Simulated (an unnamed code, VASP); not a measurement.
# BaC2: VASP beside the unnamed code

One calculation is typed for both programs; each brings its own data sets. How far apart do they land? Of the first pair: The structure shown is the start of the unnamed-code relaxation below; VASP solves that cell, so the two are compared at the walk's first step.

Calculated with the unnamed code; plane waves, with VASP 6.6.1 beside it; HSE06.

## 1. Set-up

It takes space group I4/mmm (No. 139, tetragonal). The conventional cell has a = 4.407 Å, b = 4.407 Å, c = 7.269 Å, α = 90.00°, β = 90.00°, γ = 90.00°. Nearest to Ba lie 10 C at 3.00 to 3.18 Å. Nearest to C lie 1 C at 1.26 Å and 5 Ba at 3.00 to 3.18 Å. Farther neighbours are not listed.

Structure file:

```cif
data_structure
_symmetry_space_group_name_H-M 'P 1'
_symmetry_Int_Tables_number 1
_cell_length_a 4.7875
_cell_length_b 4.7875
_cell_length_c 4.7875
_cell_angle_alpha 125.192
_cell_angle_beta 125.192
_cell_angle_gamma 81.220
_cell_volume 70.59
loop_
_atom_site_label
_atom_site_type_symbol
_atom_site_fract_x
_atom_site_fract_y
_atom_site_fract_z
_atom_site_occupancy
Ba1 Ba 0.00000 0.00000 0.00000 1
C2 C 0.58701 0.58701 0.00000 1
C3 C 0.41299 0.41299 0.00000 1
```

## 2. The unnamed code: relaxation, HSE06

The unnamed code runs on its default PAW (the set named soft_2) files.

The two programs are compared at the cell with which this relaxation starts, whose forces are those of its first step.

input.yaml

```yaml
crystal:
  lattice:
    - [-2.203521, 2.203521, 3.634493]
    - [2.203521, -2.203521, 3.634493]
    - [2.203521, 2.203521, -3.634493]
  atoms:
    - { symbol: Ba, position: [0.0, 0.0, 0.0] }
    - { symbol: C, position: [0.587008, 0.587008, 0.0] }
    - { symbol: C, position: [0.412992, 0.412992, 0.0] }
kpoints:
  mp_grid: { grid: [6, 6, 6] }
hamiltonian:
  xc: hse06
scf:
  occupations: { method: gaussian, width: 0.02 }
output:
  forces: true
  stress: true
  eigenvalues: true
relax:
  adjacent_minimum: "off"
  f_tol: 0.005
  max_steps: 15
  cell: { stress_tol: 0.03 }
```

On the command line:

```bash
> dft run input.yaml --threads 4 --pin off --max-ram 8192MiB --backend cpu --events-out ev --progress --plain --runs-dir out
```

Numbers of over 12 decimals in the logs are rounded to 6 here.

The log of the run:

```text
Engine: dft, aarch64-unknown-linux-gnu
Pseudopotentials: kind: paw
Pseudopotential: Ba, paw, valence charge 10, recommended cutoff 420 eV (normal), Ba.paw
Pseudopotential: C, paw, valence charge 4, recommended cutoff 420 eV (normal), C.paw
Functional definition: HSE06
  parameter a = 0.25
  parameter omega = 0.11/bohr
  exchange = pbe_x - a*pbe_x_sr(omega) + a*exact_x_sr(omega)
  correlation = pbe_c
Crystal: 3 atoms, lattice volume = 70.589 Å³
Basis set: ecut = 420 eV, 1373 PW (Γ), exchange–correlation on 72×72×72 points (8 copies of the dense FFT grid, shifted against one another)
Bands: 13, of which v1, the nominal top of the filled ones, is band 9 counted from 1 (8 counted from 0)
Symmetry: 16 space group operations
Space group: I4/mmm (ITA 139), of the structure as read, at distance tolerance 4.1e-5 Å
k-points: 30 of 216
Non-local potential: Ba, projectors of the file, l = 0: 3, l = 1: 2, l = 2: 2, l = 3: 2
Non-local potential: C, projectors of the file, l = 0: 2, l = 1: 2, l = 2: 1
PAW form: soft (Blöchl's): semilocal exchange-correlation on the pseudo side does not see the compensation charge
PAW frozen core: Ba, regenerated for the run's functional, and the local potential with it (the file was generated under x = pbe(κ = 0.804, μ = 0.219515), c = pbe(β = 0.066725))
PAW frozen core: C, regenerated for the run's functional, and the local potential with it (the file was generated under x = pbe(κ = 0.804, μ = 0.219515), c = pbe(β = 0.066725))
PAW one-centre angular grid: Ba, 194 points (default); XC on 64 Gauss nodes
PAW one-centre angular grid: C, 110 points (default); XC on 64 Gauss nodes
Initial density: superposition of atomic densities (neutral atoms: chi_scale 0, normalization atom), corrected by the library's trained network
Initial wavefunctions: pseudopotential atomic-orbital guess
Functional: x = pbe(κ = 0.804, μ = 0.219515), c = pbe(β = 0.066725), warm-up for x = pbe(κ = 0.804, μ = 0.219515) + 0.25 (exact − pbe) at short range (hse, ω = 0.207870 Å⁻¹), c = pbe(β = 0.066725); HSE06 as pw.x's `hse` composes it (authors' and Libxc's form: `xc: wpbeh`)
SCF iter   1: F=—  HF=-6451.210517 eV  |F-HF|=—  |Δ(HF+E_count)|=         —  Δρ=2.55e-3  dr2=3.83e-3  ethr=1.77e-3  ⟨swp⟩=13.9  Hψ=2458  notcnv=1
preconditioner: auto → none  [insulator: Δε(μ)=1.695 eV  Ē_g=11.580 eV  σ=0.020 eV  W_gap=1.00  n_scr=14 (ndim 8)  ℏωp=17.7 eV  f_vac=0.004  D(μ)=0.00/eV (n_scr^D=0)]
iter 2 solved again at ethr=1.88e-6 eV; its pass at ethr=2.13e-5 eV (dr2=3.39e-4 eV) is discarded
SCF iter   2: F=—  HF=-6451.213796 eV  |F-HF|=—  |Δ(HF+E_count)|=   3.28e-3  Δρ=1.05e-3  dr2=3.38e-4  ethr=1.88e-6  ⟨swp⟩=3.2  Hψ=2233  notcnv=0  defer=8
SCF iter   3: F=—  HF=-6451.214666 eV  |F-HF|=—  |Δ(HF+E_count)|=   8.70e-4  Δρ=4.26e-4  dr2=5.18e-5  ethr=1.88e-6  ⟨swp⟩=3.1  Hψ=790  notcnv=0  defer=5
SCF iter   4: F=—  HF=-6451.214879 eV  |F-HF|=—  |Δ(HF+E_count)|=   2.13e-4  Δρ=4.45e-5  dr2=2.04e-6  ethr=2.88e-7  ⟨swp⟩=4.0  Hψ=994  notcnv=0  defer=6
SCF iter   5: F=—  HF=-6451.214880 eV  |F-HF|=—  |Δ(HF+E_count)|=   1.08e-6  Δρ=9.19e-6  dr2=8.10e-8  ethr=1.13e-8  ⟨swp⟩=4.3  Hψ=1054  notcnv=0  defer=2
SCF iter   6: F=—  HF=-6451.214880 eV  |F-HF|=—  |Δ(HF+E_count)|=   8.70e-9  Δρ=3.26e-6  dr2=1.06e-8  ethr=4.50e-10  ⟨swp⟩=4.3  Hψ=1011  notcnv=0  defer=1
SCF iter   7: F=—  HF=-6451.214880 eV  |F-HF|=—  |Δ(HF+E_count)|=   2.28e-9  Δρ=9.84e-7  dr2=9.76e-10  ethr=5.86e-11  ⟨swp⟩=3.5  Hψ=830  notcnv=0  defer=1
SCF iter   8: F=—  HF=-6451.214880 eV  |F-HF|=—  |Δ(HF+E_count)|=  8.37e-11  Δρ=1.09e-7  dr2=1.11e-11  ethr=5.42e-12  ⟨swp⟩=4.1  Hψ=978  notcnv=0  defer=1
SCF iter   9: F=-6451.214880 eV  HF=-6451.214880 eV  |F-HF|=1.82e-12  |Δ(HF+E_count)|=  7.28e-12  Δρ=3.49e-8  dr2=9.37e-13  ethr=1.00e-12  ⟨swp⟩=3.4  Hψ=714  notcnv=0
SCF 1 converged in 9 iterations: F = -6451.214880 eV  dr2 = 9.37e-13
  greatest PAW one-centre occupation: 0.955 electrons in one spin orbital (limit 2), on the Ba atom at site 0 (counted from 0), in its partial waves of l = 0
Initial density: handed on by an earlier stage of this run
Initial wavefunctions: those handed on with the density
Functional: x = pbe(κ = 0.804, μ = 0.219515) + 0.25 (exact − pbe) at short range (hse, ω = 0.207870 Å⁻¹), c = pbe(β = 0.066725); HSE06 as pw.x's `hse` composes it (authors' and Libxc's form: `xc: wpbeh`)
Exchange kernel: α = 0.2500, screened, ω = 0.2079 Å⁻¹, Wigner–Seitz truncation, v(0) = 1046.9019 eV·Å³, q-mesh 6×6×6, nearest image of the exchange supercell L = 26.44 Å, pair-density grid 18×18×18, without the augmentation charges, whose exchange is taken in its separable form by FFT convolution over the k-point mesh (sized by the pseudopotential files, 27×27×25 at the most), smooth part of the exact exchange by density-matrix convolution
[...]
SCF 11 stopped early in 6 iterations: F = -6456.141048 eV  dr2 = 4.75e-9
  Residual-converged pass: ⟨swp⟩=3.4  Hψ=941  notcnv=0  max |occ|·‖R‖ = 1.4e-6 eV (tolerance 1.5e-6 eV)  dr2=4.76e-9  dr2_onsite=4.07e-10  max |Δocc| = 0.0e0
hybrid outer 1: dexx = +1.264e-5 eV, tail = 4.95e-8 eV
[...]
preconditioner: auto → none  [insulator: Δε(μ)=3.425 eV  Ē_g=13.711 eV  σ=0.020 eV  W_gap=1.00  n_scr=14 (ndim 8)  ℏωp=17.9 eV  f_vac=0.011  D(μ)=0.00/eV (n_scr^D=0)]
SCF iter   2: F=—  HF=-6456.140054 eV  |F-HF|=—  |Δ(HF+E_count)|=   5.09e-7  Δρ=2.49e-5  dr2=6.29e-8  ethr=1.70e-9  ⟨swp⟩=3.3  Hψ=815  notcnv=0  defer=9
iter 3 solved again at ethr=2.28e-11 eV; its pass at ethr=3.00e-10 eV (dr2=4.10e-9 eV) is discarded
SCF iter   3: F=—  HF=-6456.140055 eV  |F-HF|=—  |Δ(HF+E_count)|=   4.41e-7  Δρ=6.69e-6  dr2=4.21e-9  ethr=2.28e-11  ⟨swp⟩=3.5  Hψ=2157  notcnv=0  defer=78
SCF iter   4: F=—  HF=-6456.140055 eV  |F-HF|=—  |Δ(HF+E_count)|=   1.46e-8  Δρ=2.23e-6  dr2=6.05e-10  ethr=2.28e-11  ⟨swp⟩=4.0  Hψ=1024  notcnv=0  defer=70
SCF iter   5: F=-6456.140055 eV  HF=-6456.140055 eV  |F-HF|=3.91e-11  |Δ(HF+E_count)|=   2.02e-9  Δρ=1.73e-7  dr2=2.84e-11  ethr=2.88e-12  ⟨swp⟩=4.1  Hψ=1036  notcnv=0  defer=50
SCF 13 stopped early in 5 iterations: F = -6456.140055 eV  dr2 = 2.84e-11
  Residual-converged pass: ⟨swp⟩=4.0  Hψ=1016  notcnv=0  max |occ|·‖R‖ = 2.1e-7 eV (tolerance 2.2e-7 eV)  dr2=2.77e-11  dr2_onsite=2.21e-13  max |Δocc| = 0.0e0
hybrid outer 1: dexx = +2.955e-7 eV, tail = 5.70e-9 eV
Exchange kernel: α = 0.2500, screened, ω = 0.2079 Å⁻¹, Wigner–Seitz truncation, v(0) = 1046.8978 eV·Å³, q-mesh 6×6×6, nearest image of the exchange supercell L = 26.26 Å, pair-density grid 18×18×18, without the augmentation charges, whose exchange is taken in its separable form by FFT convolution over the k-point mesh (sized by the pseudopotential files, 27×27×25 at the most), smooth part of the exact exchange by density-matrix convolution
Frozen-core exchange: fock
SCF iter   1: F=—  HF=-6456.140055 eV  |F-HF|=—  |Δ(HF+E_count)|=         —  Δρ=3.03e-7  dr2=4.34e-11  ethr=1.58e-10  ⟨swp⟩=14.1  Hψ=1790  notcnv=1
preconditioner: auto → none  [insulator: Δε(μ)=2.865 eV  Ē_g=13.368 eV  σ=0.020 eV  W_gap=1.00  n_scr=14 (ndim 8)  ℏωp=17.9 eV  f_vac=0.011  D(μ)=0.00/eV (n_scr^D=0)]
SCF iter   2: F=-6456.140055 eV  HF=-6456.140055 eV  |F-HF|=1.82e-12  |Δ(HF+E_count)|=  4.91e-11  Δρ=1.41e-7  dr2=6.76e-12  ethr=1.00e-12  ⟨swp⟩=3.7  Hψ=854  notcnv=0
SCF 14 converged in 2 iterations: F = -6456.140055 eV  dr2 = 6.76e-12
  Residual-converged pass: ⟨swp⟩=5.0  Hψ=1356  notcnv=0  max |occ|·‖R‖ = 9.6e-9 eV (tolerance 1.0e-8 eV)  dr2=6.98e-12  dr2_onsite=1.25e-13  max |Δocc| = 0.0e0
hybrid outer 2: dexx = +4.059e-11 eV, tail = 1.54e-11 eV, Δε = 1.51e-5 eV (about 1.05e-6 eV left of the loop's levels), ΔF = 7.03e-5 eV/Å (tail 2.56e-5)
relax step   5: F+E_penalty+E_count = -6456.14005460 eV  Δ(F+E_penalty+E_count) = +9.930e-4 eV  max|allowed force component| = 1.155e-3 eV/Å  Δτ_max = 0.0000 Å  P = -0.022 GPa  Ω = 69.141 Å³  stress off target by 2.64e-2 GPa  SCF on the basis re-selected at this cell (its energy is not comparable with the rows above)  (7 SCF iters)
basis re-selected at this cell: Δ(F+E_penalty+E_count) = +9.930e-4 eV, ΔP = -0.020 GPa vs the last step (what re-selecting the basis moved, of the pressure what is left beyond the Pulay correction that the steps carried, after the strain that the cell walked since its last selection, with what the two solves' SCF thresholds leave and, on support functions, any second-order correction that the steps lacked; it is no measure of the basis error at this ecutwfc). The dense FFT grid was sized anew with the basis: this SCF ran on 32×32×32 points, the steps before it on 36×36×36, so part of this shift can come from that change (see relax.cell in the input reference). [rest of the remark cut]
hybrid SCF converged: 2 outer / 7 inner (+0 warm-up), last move |dexx| = 4.06e-11 eV, tail = 1.54e-11 eV
Stability not checked: this state was not tested for a lower state beside it, because the functional holds exact exchange (a hybrid, or Hartree-Fock), whose exchange loop this test does not read (fock_operator; see scf.lower_state_search)
Free energy (F): -6456.140055 eV
Frozen-core exchange: fock
Harris-Foulkes:  -6456.140055 eV  (|F-HF|=1.82e-12)
Internal energy: -6456.140055 eV  (E = F + TS)
E sigma→0 (E₀):  -6456.140055 eV
Fermi energy:    5.288422 eV
--- Per-component energies (eV) ---
  E_band       = -92.866381
  E_kinetic    = 340.536497
  E_local      = -578.347834  (includes V_loc(G=0)·N_el)
  E_nonlocal   = 111.858482
  E_hartree    = 178.648123
  E_xc         = -211.912286
  E_vxc        = -202.780808  (∫ρ·V_xc dr)
  E_exx        = -36.068602  (= α·E_x^exact, valence–valence)
  E_paw        = -5443.023233  (= ΣΔE_a)
  E_vpaw       = -49.291771  (= ΣTr[D̂ρ^β])
  E_aug_tail   = 0.000011  (compensation charges beyond the density's cutoff)
  E_ewald      = -817.648548
  E_core_change = -0.182664  (= ΣΔE_core)
  E_smearing   = -0.000000  (= −TS)
  E_closure    = -0.000000  (closes the sum)
  Σ components = -6456.140055   (vs F -6456.140055, Δ=0.00e0)
--- Forces (eV/Å), atoms counted from 1 ---
  atom   1  Ba     0.00000000     0.00000000     0.00000000
  atom   2  C      0.00000000     0.00000000     0.00115522
  atom   3  C     -0.00000000     0.00000000    -0.00115522
  max |Σ_I F_I| component: 2.08e-17 eV/Å
--- Stress (GPa, compression-positive) ---
       -0.026362       0.000000       0.000000
        0.000000      -0.026362       0.000000
        0.000000      -0.000000      -0.013861
  P = ⅓ Tr σ = -0.0222 GPa (-0.222 kbar)
--- Band table (eV; the first three rows and the last of 30) ---
  k-point 0: bands = [... 5 lower, 1.1750, 2.0923, 3.2650, 3.2650, 8.5732, 8.5732, 9.1240, 10.1083]
  k-point 1: bands = [... 5 lower, 1.0868, 2.0708, 2.8352, 3.2079, 7.9305, 9.5287, 10.0215, 10.7925]
  k-point 2: bands = [... 5 lower, 1.0301, 2.3390, 2.9358, 3.2023, 7.0574, 11.5910, 11.6426, 12.0971]
  k-point 29: bands = [... 5 lower, 0.7749, 3.1138, 3.1138, 3.6226, 7.9759, 11.4218, 12.0217, 12.1967]
--- Relaxed structure (4 steps of the walk, 4 accepted, 1 SCFs on fresh bases) ---
  F+E_penalty+E_count = -6456.14005460 eV   max|allowed force component| = 1.155e-3 eV/Å   (the final SCF, on the basis selected at the relaxed cell)
  cell:  # Å, volume = 69.1411 Å³
    - [-2.188627, 2.188627, 3.608548]
    - [2.188627, -2.188627, 3.608548]
    - [2.188627, 2.188627, -3.608548]
  atoms:
    - { symbol: Ba, position: [0, 0, 0] }
    - { symbol: C, position: [0.586741, 0.586741, 0] }
    - { symbol: C, position: [0.413259, 0.413259, 0] }
```

The job ended after 1.9 min (4 threads of Arm Neoverse V1, shared host; peak memory 2.1 GiB).

The column dr2 measures how far the density is from self-consistency, as an energy; F and HF (Harris–Foulkes) agree once it is small.

[end of part 1 of 2]

[Lines on the potential files, build, host, timing and source positions are cut from VASP's logs without a mark.]

[Logs are printed without paths, hosts, clocks, repeated set-up lines and the standing remarks that a program may print on its own settings, such as how far it seeks lower states.]

[Hosts, paths, dates, database ids (printed as entryN), source tags and the programs' standing remarks are cut or masked in the printed files.]

[VASP runs that did not converge can be left out without a line of their own.]
